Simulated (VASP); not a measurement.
Set up this calculation in VASP 6.6.1, as the native input.

```yaml
Task: single point
Functional: LDA
Potentials_or_basis: VASP PAW LDA potentials, release 64 (Si)
Cutoff: 520 eV
k_mesh: 12 × 12 × 6
Occupations: gaussian, width 0.03 eV
Spin: no spin polarisation
Dipole_correction: no
Further_INCAR_settings: ALGO = Normal; EDIFF = 1e-06; NBANDS = 16
```

The structure of Si lies in POSCAR:

```
Si
1.0
    3.4835992911      0.0000000000      0.0000000000
   -1.7417996456      3.0168854827      0.0000000000
    0.0000000000      0.0000000000      7.4912127540
Si
4
Direct
    0.3333333333      0.6666666667      0.0630332926
    0.6666666667      0.3333333333      0.5630332926
    0.3333333333      0.6666666667      0.4369667074
    0.6666666667      0.3333333333      0.9369667074
```

This cell differs from its parent crystal: ratio of the length along z to the lengths across it x 1.3, volume and fractional coordinates fixed.

These files were run (other wordings do the same):

INCAR

```
SYSTEM = Si
PREC = Accurate
ENCUT = 520
EDIFF = 1E-6
ISMEAR = 0
SIGMA = 0.03
LREAL = .False.
LASPH = .True.
NELM = 60
ALGO = Normal
ISIF = 2
LWAVE = .False.
LCHARG = .False.
GGA = CA
NBANDS = 16
```

KPOINTS

```
regular mesh
0
Gamma
  12 12 6
  0 0 0
```

Potentials or basis: VASP PAW LDA potentials, release 64 (Si).

Command:

```bash
$ cat potpaw_LDA.64/Si/POTCAR > POTCAR
$ mpirun -np 1 vasp_std > vasp.out
```

It gave:

- Pressure: 7.0 GPa
- Largest force: 1.302 eV/Å
- Band gap on the k mesh: zero (band 8 reaches 6.62 eV, above the bottom of band 9 at 5.19 eV)

Caveat: forces of over 1 eV/Å act on the atoms, so gaps and moduli don't describe the material at rest.

It took 73 s on 1 thread of Intel Xeon 6975P-C, on a shared host, peak memory 0.2 GiB.
